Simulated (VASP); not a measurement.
# CsCdCl3 (R-3m) in VASP: notebook, part 2 of 2

VASP 6.6.1. Earlier steps stand in the parts before.

### 5 Single point, r2SCAN

POSCAR reads:

```
CsCdCl3
1.0
    5.2710454830      0.6337620669      0.6337620669
    0.6337620669      5.2710454830      0.6337620669
    0.6337620669      0.6337620669      5.2710454830
Cs Cd Cl
1 1 3
Direct
    0.0000000000      0.0000000000      0.0000000000
    0.5000000000      0.5000000000      0.5000000000
    0.0000000000      0.5000000000      0.5000000000
    0.5000000000      0.0000000000      0.5000000000
    0.5000000000      0.5000000000      0.0000000000
```

INCAR.step1 reads:

```
SYSTEM = CsCdCl3
PREC = Accurate
ENCUT = 520
ISMEAR = 0
SIGMA = 0.05
LREAL = .FALSE.
LASPH = .TRUE.
NELM = 100
NBANDS = 29
GGA = PE
ALGO = Normal
EDIFF = 1E-4
LWAVE = .TRUE.
LCHARG = .FALSE.
```

INCAR.step2 reads:

```
SYSTEM = CsCdCl3
PREC = Accurate
ENCUT = 520
EDIFF = 1E-7
ISMEAR = 0
SIGMA = 0.05
LREAL = .FALSE.
LASPH = .TRUE.
NELM = 100
ALGO = Normal
ISIF = 2
LWAVE = .FALSE.
LCHARG = .TRUE.
METAGGA = R2SCAN
LMIXTAU = .TRUE.
LELF = .TRUE.
LVHAR = .TRUE.
NBANDS = 29
ISTART = 1
```

KPOINTS reads:

```
regular mesh
0
G
  6 6 6
  0 0 0
```

Potentials or basis: VASP PAW PBE potentials, release 64 (Cs_sv, Cd, Cl).

Started as:

```console
> cat potpaw_PBE.64/Cs_sv/POTCAR potpaw_PBE.64/Cd/POTCAR potpaw_PBE.64/Cl/POTCAR > POTCAR
> cp INCAR.step1 INCAR
> mpirun -np 1 vasp_std > vasp.out
> cp INCAR.step2 INCAR
> mpirun -np 1 vasp_std > vasp.out
```

OUTCAR:

```text
SYSTEM = CsCdCl3
   PREC = Accurate
   ENCUT = 520
   EDIFF = 1E-7
   ISMEAR = 0
   LREAL = .FALSE.
   LASPH = .TRUE.
   NELM = 100
   ISIF = 2
   METAGGA = R2SCAN
   ISTART = 1

 ion  position               nearest neighbor table
   1  0.000  0.000  0.000-
   2  0.500  0.500  0.500-   3 2.67   4 2.67   4 2.67   3 2.67   5 2.67   5 2.67
   3  0.000  0.500  0.500-   2 2.67   2 2.67
   4  0.500  0.000  0.500-   2 2.67   2 2.67
   5  0.500  0.500  0.000-   2 2.67   2 2.67

  LATTYP: Found a trigonal (rhomboedric) cell.
[... 971 lines left out ...]
  -------------------------------------------------------------------------------------
  Total        2.6486009      2.6486009      2.6486009     -4.0399168     -4.0399168     -4.0399168
  in kB       30.1798495     30.1798495     30.1798495    -46.0333918    -46.0333918    -46.0333918
  external PRESSURE =      30.1798495 kB  Pullay stress =       0.0000000 kB

 VOLUME and BASIS-vectors are now :
 -----------------------------------------------------------------------------
  energy-cutoff  :      520.00
  volume of cell :      140.61
      direct lattice vectors                 reciprocal lattice vectors
     5.271045483  0.633762067  0.633762067     0.194741879 -0.020901615 -0.020901615
     0.633762067  5.271045483  0.633762067    -0.020901615  0.194741879 -0.020901615
     0.633762067  0.633762067  5.271045483    -0.020901615 -0.020901615  0.194741879

 POSITION                                       TOTAL-FORCE (eV/Angst)
 -----------------------------------------------------------------------------------
      0.00000      0.00000      0.00000        -0.000000     -0.000000     -0.000000
      3.26928      3.26928      3.26928         0.000000      0.000000      0.000000
      0.63376      2.95240      2.95240        -0.000000     -0.000000      0.000000
      2.95240      0.63376      2.95240        -0.000000     -0.000000     -0.000000
      2.95240      2.95240      0.63376         0.000000     -0.000000     -0.000000
 -----------------------------------------------------------------------------------
    total drift:                               -0.000000      0.000000     -0.000000

  FREE ENERGIE OF THE ION-ELECTRON SYSTEM (eV)
  ---------------------------------------------------
  free  energy   TOTEN  =       -70.8157445978 eV

  energy  without entropy=      -70.8157445978  energy(sigma->0) =      -70.81574460
```

OSZICAR.step1:

```text
N       E                     dE             d eps       ncg     rms          rms(c)
DAV:   1     0.302841813490E+03    0.30284E+03   -0.19615E+04  1856   0.130E+03
DAV:   2     0.929188526969E+01   -0.29355E+03   -0.28412E+03  2337   0.274E+02
DAV:   3    -0.144358416229E+02   -0.23728E+02   -0.23639E+02  2195   0.809E+01
DAV:   4    -0.147457426728E+02   -0.30990E+00   -0.30962E+00  2289   0.103E+01
DAV:   5    -0.147504464214E+02   -0.47037E-02   -0.47033E-02  2271   0.128E+00    0.770E+00
DAV:   6    -0.134599732531E+02    0.12905E+01   -0.21705E+00  2368   0.155E+01    0.648E+00
DAV:   7    -0.132931332837E+02    0.16684E+00   -0.82602E-01  2204   0.664E+00    0.371E+00
DAV:   8    -0.132929209304E+02    0.21235E-03   -0.23391E-01  2302   0.393E+00    0.106E+00
DAV:   9    -0.132884358431E+02    0.44851E-02   -0.39027E-02  2162   0.192E+00    0.299E-01
DAV:  10    -0.132890377238E+02   -0.60188E-03   -0.52931E-03  2114   0.541E-01    0.903E-02
DAV:  11    -0.132891931875E+02   -0.15546E-03   -0.22481E-04  2087   0.975E-02    0.411E-02
DAV:  12    -0.132892468592E+02   -0.53672E-04   -0.81849E-05  1537   0.488E-02
   1 F= -.13289247E+02 E0= -.13289247E+02  d E =-.143638E-12
```

Run time: 7.7 min. Hardware: 1 thread of Oxide Virtual Turin-like, shared host; peak memory 0.3 GiB.

Results:

* Free energy: -70.8157 eV
* Pressure: 3.0 GPa
* Band gap on the k mesh: 1.15 eV, indirect (least direct gap 1.33 eV)

Caveat: the PAW data sets were made with another functional, which shifts forces and pressure a little; spin-orbit coupling is left out, which moves the levels of the heavy elements. A k mesh can miss the band edges.

### 6 Single point, r2SCAN

Changes to POSCAR since step 5:

```diff
@@ -2,5 +2,5 @@
 1.0
-    5.2710454830      0.6337620669      0.6337620669
-    0.6337620669      5.2710454830      0.6337620669
-    0.6337620669      0.6337620669      5.2710454830
+    5.3432441641     -0.8220375637     -0.8220375637
+   -0.8220375637      5.3432441641     -0.8220375637
+   -0.8220375637     -0.8220375637      5.3432441641
 Cs Cd Cl
```

INCAR.step1 reads:

```
SYSTEM = CsCdCl3
PREC     = Accurate       ! precision mode
ENCUT    = 520            ! plane-wave cutoff, eV
ISMEAR   = 0              ! smearing method
SIGMA    = 0.05           ! smearing width, eV
LREAL    = .FALSE.        ! projectors in reciprocal space
LASPH    = .TRUE.         ! aspherical terms in the spheres
NELM     = 60             ! most SCF steps
NBANDS   = 29             ! bands
GGA      = PE             ! functional
ALGO     = Normal         ! electronic algorithm
EDIFF    = 1E-4           ! SCF threshold, eV
LWAVE    = .TRUE.         ! write WAVECAR
LCHARG   = .FALSE.        ! write CHGCAR
```

INCAR.step2 reads:

```
SYSTEM = CsCdCl3
PREC     = Accurate       ! precision mode
ENCUT    = 520            ! plane-wave cutoff, eV
EDIFF    = 1E-7           ! SCF threshold, eV
ISMEAR   = 0              ! smearing method
SIGMA    = 0.05           ! smearing width, eV
LREAL    = .FALSE.        ! projectors in reciprocal space
LASPH    = .TRUE.         ! aspherical terms in the spheres
NELM     = 60             ! most SCF steps
ALGO     = Normal         ! electronic algorithm
ISIF     = 2              ! what is computed and relaxed
LWAVE    = .FALSE.        ! write WAVECAR
LCHARG   = .FALSE.        ! write CHGCAR
METAGGA  = R2SCAN         ! meta-GGA
LMIXTAU  = .TRUE.       
NBANDS   = 29             ! bands
ISTART   = 1
```

KPOINTS reads:

```
Automatic mesh
0
G
  6 6 6
  0 0 0
```

Potentials or basis: VASP PAW PBE potentials, release 64 (Cs_sv, Cd, Cl).

Started as:

```console
> cat potpaw_PBE.64/Cs_sv/POTCAR potpaw_PBE.64/Cd/POTCAR potpaw_PBE.64/Cl/POTCAR > POTCAR
> cp INCAR.step1 INCAR
> mpirun -np 1 vasp_std > vasp.out
> cp INCAR.step2 INCAR
> mpirun -np 1 vasp_std > vasp.out
```

OUTCAR:

```text
SYSTEM = CsCdCl3
   PREC = Accurate
   ENCUT = 520
   EDIFF = 1E-7
   ISMEAR = 0
   LREAL = .FALSE.
   LASPH = .TRUE.
   NELM = 60
   ISIF = 2
   METAGGA = R2SCAN
   ISTART = 1

 ion  position               nearest neighbor table
   1  0.000  0.000  0.000-   2 3.20   2 3.20
   2  0.500  0.500  0.500-   3 2.73   4 2.73   5 2.73   5 2.73   4 2.73   3 2.73   1 3.20   1 3.20

   3  0.000  0.500  0.500-   2 2.73   2 2.73
   4  0.500  0.000  0.500-   2 2.73   2 2.73
   5  0.500  0.500  0.000-   2 2.73   2 2.73

  LATTYP: Found a trigonal (rhomboedric) cell.
 ALAT       =     5.4682492362
 COS(alpha) =    -0.2711864407

  Lattice vectors:

 A1 = (   5.3432441641,  -0.8220375637,  -0.8220375637)
 A2 = (  -0.8220375637,   5.3432441641,  -0.8220375637)
 A3 = (  -0.8220375637,  -0.8220375637,   5.3432441641)

Analysis of symmetry for initial positions (statically):
=====================================================================
 Subroutine PRICEL returns:
 Original cell was already a primitive cell.

 Routine SETGRP: Setting up the symmetry group for a
 trigonal (rhombohedral) supercell.

 Subroutine GETGRP returns: Found 12 space group operations
 (whereof 12 operations were pure point group operations)
 out of a pool of 12 trial point group operations.

The static configuration has the point symmetry D_3d.

Analysis of symmetry for dynamics (positions and initial velocities):
=====================================================================
 Subroutine PRICEL returns:
 Original cell was already a primitive cell.

 Routine SETGRP: Setting up the symmetry group for a
 trigonal (rhombohedral) supercell.

 Subroutine GETGRP returns: Found 12 space group operations
 (whereof 12 operations were pure point group operations)
 out of a pool of 12 trial point group operations.

The dynamic configuration has the point symmetry D_3d.

[... 122 lines left out ...]
   IMIX   =      4    mixing-type and parameters
     AMIX     =   0.40;   BMIX     =  1.00
     AMIX_MAG =   1.60;   BMIX_MAG =  1.00
  volume/ion in A,a.u.               =      28.12       189.77
  Fermi-wavevector in a.u.,A,eV,Ry     =   1.094346  2.068014 16.294239  1.197593
  Thomas-Fermi vector in A             =   2.230649
   LORBIT       =      0    0 simple, 1 ext, 2 COOP (PROOUT), +10 PAW based schemes
   METAGGA = R2SCAN    functional components
   LHFCALC =     F    Hartree Fock is set to
   AEXX    =    0.0000 exact exchange contribution
   IVDW    =     0    specifies the selected vdW correction
   LEPSILON=     F    determine dielectric tensor
   LRPA    =     F    only Hartree local field effects (RPA)
 non-spin polarized calculation
 Gauss-broadening in eV      SIGMA  =   0.05
  energy-cutoff  :      520.00
  volume of cell :      140.61
 maximum number of plane-waves:      3805
 NGX is ok and might be reduce to    42
   NGX = 21   NGY = 21   NGZ = 21

 number of electron      41.9999992 magnetization

 Free energy of the ion-electron system (eV)
  ---------------------------------------------------
  ext. energy  EPLUGINS =         0.00000000
  ---------------------------------------------------
  free energy    TOTEN  =       -69.84055278 eV

  energy without entropy =      -69.84055278  energy(sigma->0) =      -69.84055278

 E-fermi :   0.5081     XC(G=0):  -9.1380

 val. band max:        0.3013512333   @ k =   0.0000   0.0000   0.0000
 cond. band min:       0.7052641419   @ k =   0.0000   0.0000   0.0000
 fundamental gap:      0.4039129085
 Fermi energy:         0.5080590881

 k-point     1 :       0.0000    0.0000    0.0000
  band No.  band energies     occupation
      1     -20.1602      2.00000
      2     -14.2111      2.00000
      3     -13.5440      2.00000
      4     -13.5440      2.00000
      5      -7.8597      2.00000
      6      -7.7204      2.00000
[... 757 lines left out ...]
     28       8.8747      0.00000
     29       9.6094      0.00000

 [... further k-points ...]

------------------------ aborting loop because EDIFF is reached ----------------------------------------

  FORCE on cell =-STRESS in cart. coord.  units (eV):
  Direction    XX          YY          ZZ          XY          YZ          ZX
  --------------------------------------------------------------------------------------
  -------------------------------------------------------------------------------------
  Total        2.5165359      2.5165359      2.5165359      4.1604679      4.1604679      4.1604679
  in kB       28.6750169     28.6750169     28.6750169     47.4070281     47.4070281     47.4070281
  external PRESSURE =      28.6750169 kB  Pullay stress =       0.0000000 kB

 VOLUME and BASIS-vectors are now :
 -----------------------------------------------------------------------------
  energy-cutoff  :      520.00
  volume of cell :      140.61
      direct lattice vectors                 reciprocal lattice vectors
     5.343244164 -0.822037564 -0.822037564     0.198242720  0.036044131  0.036044131
    -0.822037564  5.343244164 -0.822037564     0.036044131  0.198242720  0.036044131
    -0.822037564 -0.822037564  5.343244164     0.036044131  0.036044131  0.198242720

 POSITION                                       TOTAL-FORCE (eV/Angst)
 -----------------------------------------------------------------------------------
      0.00000      0.00000      0.00000         0.000000     -0.000000      0.000000
      1.84958      1.84958      1.84958         0.000000     -0.000000      0.000000
     -0.82204      2.26060      2.26060        -0.000000      0.000000      0.000000
      2.26060     -0.82204      2.26060         0.000000      0.000000     -0.000000
      2.26060      2.26060     -0.82204        -0.000000      0.000000     -0.000000
 -----------------------------------------------------------------------------------
    total drift:                                0.000000     -0.000000     -0.000000

  FREE ENERGIE OF THE ION-ELECTRON SYSTEM (eV)
  ---------------------------------------------------
  free  energy   TOTEN  =       -69.8405527850 eV

  energy  without entropy=      -69.8405527849  energy(sigma->0) =      -69.84055278
```

OUTCAR.step1:

```text
SYSTEM = CsCdCl3
   PREC = Accurate
   ENCUT = 520
   ISMEAR = 0
   LREAL = .FALSE.
   LASPH = .TRUE.
   NELM = 60
[... 1002 lines left out ...]
     -0.82204      2.26060      2.26060         0.000000     -0.000000     -0.000000
      2.26060     -0.82204      2.26060         0.000000      0.000000     -0.000000
      2.26060      2.26060     -0.82204         0.000000     -0.000000     -0.000000
 -----------------------------------------------------------------------------------
    total drift:                                0.000000     -0.000000     -0.000000

  FREE ENERGIE OF THE ION-ELECTRON SYSTEM (eV)
  ---------------------------------------------------
  free  energy   TOTEN  =       -12.3860172502 eV

  energy  without entropy=      -12.3852802990  energy(sigma->0) =      -12.38564877
```

OSZICAR.step1:

```text
N       E                     dE             d eps       ncg     rms          rms(c)
DAV:   1     0.301718538870E+03    0.30172E+03   -0.19571E+04  1856   0.129E+03
DAV:   2     0.101516435606E+02   -0.29157E+03   -0.28254E+03  2324   0.275E+02
DAV:   3    -0.135846451153E+02   -0.23736E+02   -0.23634E+02  2187   0.807E+01
DAV:   4    -0.139004700272E+02   -0.31582E+00   -0.31554E+00  2262   0.104E+01
DAV:   5    -0.139054665303E+02   -0.49965E-02   -0.49962E-02  2331   0.131E+00    0.719E+00
DAV:   6    -0.125427382976E+02    0.13627E+01   -0.23353E+00  2308   0.155E+01    0.619E+00
DAV:   7    -0.123901119329E+02    0.15263E+00   -0.76608E-01  2273   0.568E+00    0.359E+00
DAV:   8    -0.123906726799E+02   -0.56075E-03   -0.19768E-01  2239   0.382E+00    0.922E-01
DAV:   9    -0.123848098082E+02    0.58629E-02   -0.23950E-02  2314   0.160E+00    0.250E-01
DAV:  10    -0.123860107112E+02   -0.12009E-02   -0.51967E-03  2226   0.474E-01    0.113E-01
DAV:  11    -0.123860172502E+02   -0.65389E-05   -0.78107E-04  2216   0.278E-01
   1 F= -.12386017E+02 E0= -.12385649E+02  d E =-.736951E-03
```

Run time: 9.1 min. Hardware: 1 thread of Oxide Virtual Turin-like, shared host; peak memory 0.33 GiB.

Results:

* Free energy: -69.8406 eV
* Pressure: 2.9 GPa
* Band gap on the k mesh: 0.40 eV, direct

Stress tensor (GPa, compression positive):
```
2.87 4.74 4.74
4.74 2.87 4.74
4.74 4.74 2.87
```

Levels at points of the mesh, in eV from the valence-band top:
```csv
k point,band 17,band 18,band 19,band 20,band 21,band 22,band 23,band 24,band 25,band 26
"(0.00, 0.00, 0.00)",-1.50,-1.50,-0.39,0.00,0.00,0.40,5.60,5.60,5.89,8.15
"(0.50, 0.00, 0.00)",-1.87,-1.29,-1.27,-1.12,-0.21,3.18,5.22,6.66,7.11,8.13
"(0.50, 0.50, 0.00)",-1.38,-1.26,-1.18,-1.13,-0.04,3.94,6.92,7.00,7.51,8.23
"(0.50, 0.50, 0.50)",-1.13,-1.13,-0.03,-0.01,-0.01,3.94,5.90,6.10,6.10,8.03
```

Caveat: the PAW data sets were made with another functional, which shifts forces and pressure a little; spin-orbit coupling is left out, which moves the levels of the heavy elements.

### 7 Overview

```csv
cell,gap on the mesh (eV),pressure (GPa)
"a = 5.674 Å, angles 109.5°, 5 atoms",none,4.0
"a = 5.837 Å, angles 60.0°, 5 atoms",none,11.2
"a = 5.325 Å, angles 101.4°, 5 atoms",1.39,2.2
"a = 5.347 Å, angles 75.7°, 5 atoms",1.15,3.0
"a = 5.468 Å, angles 105.7°, 5 atoms",0.40,2.9
```

Alike in all rows: task single point; level r2SCAN; potentials or basis VASP PAW PBE potentials, release 64 (Cs_sv, Cd, Cl); no spin polarisation; k mesh 6 × 6 × 6; cutoff (eV) 520; smearing gaussian 0.05 eV.

Caveats: the PAW data sets were made with another functional, which shifts forces and pressure a little; spin-orbit coupling is left out, which moves the levels of the heavy elements.

Absolute energies hang on the potentials; compare differences alone.
